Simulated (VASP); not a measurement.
# IrPd3 (I4/mmm) in VASP: notebook

The runs below take IrPd3 through single point, with PBEsol.

Everything below comes from runs of VASP 6.6.1. Logs are shortened: lines on timing, memory, paths and dates and some standing lists are left out, and cuts for length are marked.

## Step 1: The cell of the first run

The structure is tetragonal, space group I4/mmm (No. 139). Conventional cell: a = 3.859 Å, b = 3.859 Å, c = 7.627 Å, α = 90.00°, β = 90.00°, γ = 90.00°. Within 3.6 Å of Ir (site symmetry 4/mmm) lie 12 Pd at 2.71 to 2.73 Å. Within 3.6 Å of Pd (site symmetry 4/mmm) lie 8 Pd at 2.71 Å and 4 Ir at 2.73 Å. Within 3.6 Å of Pd (site symmetry -4m2) lie 4 Ir at 2.71 Å and 8 Pd at 2.71 to 2.73 Å.

## Step 2: Single point, PBEsol (14.19 Å³/atom)

INCAR reads:

```
SYSTEM = IrPd3
ALGO = Fast ; EDIFF = 1E-6
ENCUT = 520 ; GGA = PS
ISIF = 2 ; ISMEAR = -1
LASPH = .True. ; LCHARG = .True.
LELF = .True. ; LREAL = .False.
LVHAR = .True. ; LWAVE = .False.
NBANDS = 28 ; NELM = 60
PREC = Accurate ; SIGMA = 0.05
```

KPOINTS reads:

```
k-points
0
Gamma
  10 10 10
  0 0 0
```

POSCAR reads:

```
IrPd3
1.0
   -1.9292585964      1.9292585964      3.8133817833
    1.9292585964     -1.9292585964      3.8133817833
    1.9292585964      1.9292585964     -3.8133817833
Ir Pd
1 3
Direct
    0.0000000000      0.0000000000      0.0000000000
    0.5000000000      0.5000000000      0.0000000000
    0.2500000000      0.7500000000      0.5000000000
    0.7500000000      0.2500000000      0.5000000000
```

Potentials or basis: VASP PAW PBE potentials, release 64 (Ir, Pd).

Run with:

```
$ cat potpaw_PBE.64/Ir/POTCAR potpaw_PBE.64/Pd/POTCAR > POTCAR
$ mpirun -np 1 vasp_std > vasp.out
```

OUTCAR:

```text
SYSTEM = IrPd3
   EDIFF = 1E-6
   ENCUT = 520
   GGA = PS
   ISIF = 2
   ISMEAR = -1
   LASPH = .True.
   LREAL = .False.
   NELM = 60
   PREC = Accurate

 ion  position               nearest neighbor table
   1  0.000  0.000  0.000-   4 2.71   3 2.71   3 2.71   4 2.71   3 2.71   4 2.71   4 2.71   3 2.71
                             2 2.73   2 2.73   2 2.73   2 2.73
   2  0.500  0.500  0.000-   3 2.71   4 2.71   3 2.71   4 2.71   3 2.71   4 2.71   3 2.71   4 2.71
                             1 2.73   1 2.73   1 2.73   1 2.73
   3  0.250  0.750  0.500-   1 2.71   2 2.71   1 2.71   2 2.71   1 2.71   2 2.71   1 2.71   2 2.71
                             4 2.73   4 2.73   4 2.73   4 2.73
   4  0.750  0.250  0.500-   2 2.71   1 2.71   1 2.71   2 2.71   1 2.71   2 2.71   2 2.71   1 2.71
                             3 2.73   3 2.73   3 2.73   3 2.73

  LATTYP: Found a body centered tetragonal cell.
 ALAT       =     3.8585171928
 C/A-ratio  =     1.9766047903

  Lattice vectors:

 A1 = (  -1.9292585964,   1.9292585964,   3.8133817833)
 A2 = (   1.9292585964,  -1.9292585964,   3.8133817833)
 A3 = (   1.9292585964,   1.9292585964,  -3.8133817833)

Analysis of symmetry for initial positions (statically):
=====================================================================
 Subroutine PRICEL returns:
 Original cell was already a primitive cell.

 Routine SETGRP: Setting up the symmetry group for a
 body centered tetragonal supercell.

 Subroutine GETGRP returns: Found 16 space group operations
 (whereof 16 operations were pure point group operations)
 out of a pool of 16 trial point group operations.

The static configuration has the point symmetry D_4h.

Analysis of symmetry for dynamics (positions and initial velocities):
=====================================================================
 Subroutine PRICEL returns:
 Original cell was already a primitive cell.

 Routine SETGRP: Setting up the symmetry group for a
 body centered tetragonal supercell.

 Subroutine GETGRP returns: Found 16 space group operations
 (whereof 16 operations were pure point group operations)
 out of a pool of 16 trial point group operations.

The dynamic configuration has the point symmetry D_4h.

 Subroutine INISYM returns: Found 16 space group operations
 (whereof 16 operations are pure point group operations),
 and found     1 'primitive' translations

----------------------------------------------------------------------------------------

                                     Primitive cell
[... 90 lines left out ...]
   LNONCOLLINEAR =      F non collinear calculations
   LSORBIT =      F    spin-orbit coupling
   LASPH  =      T    aspherical Exc in radial PAW
   ENCUT  =  520.0 eV  38.22 Ry    6.18 a.u.   8.72  8.72  8.72*2*pi/ulx,y,z
   NELM   =     60;   NELMIN=  2; NELMDL= -5     # of ELM steps
   EDIFF  = 0.1E-05   stopping-criterion for ELM
   LREAL  =      F    real-space projection
   EDIFFG = 0.1E-04   stopping-criterion for IOM
   NSW    =      0    number of steps for IOM
   IBRION =     -1    ionic relax: 0-MD 1-quasi-New 2-CG
   NFREE  =      0    steps in history (QN), initial steepest desc. (CG)
   ISIF   =      2    stress and relaxation
   ISYM   =      2    0-nonsym 1-usesym 2-fastsym
   POTIM  = 0.5000    time-step for ionic-motion
   TEBEG  =    0.0;   TEEND  =   0.0 temperature during run
   PSTRESS=    0.0 pullay stress
   NELECT =      39.0000    total number of electrons
   NUPDOWN=      -1.0000    fix difference up-down
   EMIN   =  10.00;   EMAX   =-10.00  energy-range for DOS
   EFERMI =   0.00;   METHOD = LEGACY
   ISMEAR =    -1;   SIGMA  =   0.05  broadening in eV -4-tet -1-fermi 0-gaus
   EFERMI_NEDOS =   21; number of points for ismear=-14 and -15
   IALGO  =     68    algorithm
   IMIX   =      4    mixing-type and parameters
     AMIX     =   0.40;   BMIX     =  1.00
     AMIX_MAG =   1.60;   BMIX_MAG =  1.00
  volume/ion in A,a.u.               =      14.19        95.78
  Fermi-wavevector in a.u.,A,eV,Ry     =   1.444484  2.729678 28.389007  2.086533
  Thomas-Fermi vector in A             =   2.562773
   LORBIT       =      0    0 simple, 1 ext, 2 COOP (PROOUT), +10 PAW based schemes
   GGA     = PS    functional components
   LHFCALC =     F    Hartree Fock is set to
   AEXX    =    0.0000 exact exchange contribution
   IVDW    =     0    specifies the selected vdW correction
   LEPSILON=     F    determine dielectric tensor
   LRPA    =     F    only Hartree local field effects (RPA)
 non-spin polarized calculation
 RMM-DIIS sequential band-by-band and
  energy-cutoff  :      520.00
  volume of cell :       56.77
 maximum number of plane-waves:      1546
   NGX = 17   NGY = 17   NGZ = 17

 number of electron      39.0000005 magnetization

 Free energy of the ion-electron system (eV)
  ---------------------------------------------------
  ext. energy  EPLUGINS =         0.00000000
  ---------------------------------------------------
  free energy    TOTEN  =       -27.24617939 eV

  energy without entropy =      -27.19340050  energy(sigma->0) =      -27.21978994

 E-fermi :  10.3759     XC(G=0): -13.7536

 val. band max:       10.3708591034   @ k =   0.5000   0.5000   0.3000
 cond. band min:      10.3784068295   @ k =  -0.3000  -0.4000   0.3000
 fundamental gap:      0.0075477261
 Fermi energy:        10.3759300460

 k-point     1 :       0.0000    0.0000    0.0000
  band No.  band energies     occupation
      1       1.7439      2.00000
      2       3.9849      2.00000
      3       4.3466      2.00000
      4       5.2016      2.00000
      5       5.3030      2.00000
      6       6.2154      2.00000
[... 733 lines left out ...]
     27      21.3410      0.00000
     28      21.9518      0.00000

 [... further k-points ...]
[... 5 lines left out ...]
  --------------------------------------------------------------------------------------
  -------------------------------------------------------------------------------------
  Total        0.9184009      0.9184009      0.7828785      0.0000000     -0.0000000      0.0000000
  in kB       25.9174175     25.9174175     22.0929541      0.0000000     -0.0000000      0.0000000
  external PRESSURE =      24.6425964 kB  Pullay stress =       0.0000000 kB

 VOLUME and BASIS-vectors are now :
 -----------------------------------------------------------------------------
  energy-cutoff  :      520.00
  volume of cell :       56.77
      direct lattice vectors                 reciprocal lattice vectors
    -1.929258596  1.929258596  3.813381783     0.000000000  0.259166916  0.131117215
     1.929258596 -1.929258596  3.813381783     0.259166916  0.000000000  0.131117215
     1.929258596  1.929258596 -3.813381783     0.259166916  0.259166916  0.000000000

 POSITION                                       TOTAL-FORCE (eV/Angst)
 -----------------------------------------------------------------------------------
      0.00000      0.00000      0.00000        -0.000000     -0.000000      0.000000
      0.00000      0.00000      3.81338        -0.000000     -0.000000      0.000000
      1.92926      0.00000      1.90669         0.000000      0.000000     -0.000000
      0.00000      1.92926      1.90669         0.000000      0.000000     -0.000000
 -----------------------------------------------------------------------------------
    total drift:                               -0.000000      0.000000      0.000000

  FREE ENERGIE OF THE ION-ELECTRON SYSTEM (eV)
  ---------------------------------------------------
  free  energy   TOTEN  =       -27.2461793864 eV

  energy  without entropy=      -27.1934004977  energy(sigma->0) =      -27.21978994
```

OSZICAR:

```text
N       E                     dE             d eps       ncg     rms          rms(c)
DAV:   1     0.289602141496E+03    0.28960E+03   -0.18871E+04  5712   0.136E+03
DAV:   2    -0.193560774435E+02   -0.30896E+03   -0.29285E+03  5772   0.343E+02
DAV:   3    -0.290848032667E+02   -0.97287E+01   -0.94823E+01  6596   0.696E+01
DAV:   4    -0.292256358505E+02   -0.14083E+00   -0.14069E+00  6352   0.783E+00
DAV:   5    -0.292300277029E+02   -0.43919E-02   -0.43916E-02  6464   0.147E+00    0.217E+01
RMM:   6    -0.274085297563E+02    0.18215E+01   -0.35847E+00  5728   0.145E+01    0.944E+00
RMM:   7    -0.275920389963E+02   -0.18351E+00   -0.16397E+00  5779   0.921E+00    0.643E+00
RMM:   8    -0.272629504256E+02    0.32909E+00   -0.34973E-01  5841   0.499E+00    0.304E+00
RMM:   9    -0.272698971542E+02   -0.69467E-02   -0.18004E-01  5964   0.332E+00    0.137E+00
RMM:  10    -0.272498886622E+02    0.20008E-01   -0.22597E-02  6139   0.121E+00    0.651E-01
RMM:  11    -0.272461883858E+02    0.37003E-02   -0.15834E-02  6167   0.803E-01    0.155E-01
RMM:  12    -0.272461863250E+02    0.20609E-05   -0.10441E-03  6639   0.225E-01    0.100E-01
RMM:  13    -0.272461978270E+02   -0.11502E-04   -0.26590E-04  7597   0.877E-02    0.577E-02
RMM:  14    -0.272461835420E+02    0.14285E-04   -0.15847E-04  6089   0.944E-02    0.251E-02
RMM:  15    -0.272461794721E+02    0.40699E-05   -0.19478E-05  6520   0.385E-02    0.860E-03
RMM:  16    -0.272461793864E+02    0.85758E-07   -0.71834E-06  5655   0.146E-02
   1 F= -.27246179E+02 E0= -.27219790E+02  d E =-.527789E-01
```

stdout:

```text
POSCAR found type information on POSCAR IrPd
 POSCAR found :  2 types and       4 ions
 scaLAPACK will be used
 -----------------------------------------------------------------------------
|                                                                             |
|                                                                             |
|     You enforced a specific xc type in the INCAR file but a different       |
|     I HOPE YOU KNOW WHAT YOU ARE DOING!                                     |
|                                                                             |
 -----------------------------------------------------------------------------

 LDA part: xc-table for (Slater+PW92), standard interpolation
 POSCAR, INCAR and KPOINTS ok, starting setup
 FFT: planning ... GRIDC
 FFT: planning ... GRID_SOFT
 FFT: planning ... GRID
 WAVECAR not read
 entering main loop
```

Run time: 6 min. Hardware: 1 thread of Intel Xeon Platinum 8259CL at 2.50GHz (Skylake/Cascade Lake), shared host; peak memory 0.31 GiB.

Results:

```
Free energy            : -27.2462 eV
Pressure               : 2.5 GPa
Band gap on the k mesh : zero (an odd number of electrons rules out a gap without spin polarisation)
```

Levels at points of the mesh, in eV from the Fermi level:
| k point | band 16 | band 17 | band 18 | band 19 | band 20 | band 21 | band 22 | band 23 |
| --- | --- | --- | --- | --- | --- | --- | --- | --- |
| (0.00, 0.00, 0.00) | -0.98 | -0.13 | 0.07 | 0.41 | 0.41 | 0.93 | 2.87 | 8.56 |
| (0.50, 0.00, 0.00) | -1.69 | -1.53 | -1.14 | -0.83 | -0.19 | 0.04 | 0.55 | 5.00 |
| (0.50, 0.50, 0.00) | -1.33 | -0.21 | 0.07 | 0.18 | 0.26 | 0.27 | 0.33 | 1.87 |
| (0.50, 0.50, 0.50) | -0.78 | -0.13 | 0.08 | 0.31 | 0.56 | 0.56 | 0.90 | 2.64 |

Caveat: the PAW data sets were made with another functional, which shifts forces and pressure a little; spin-orbit coupling is left out, which moves the levels of the heavy elements.

(Part 1 of 2 ends here.)
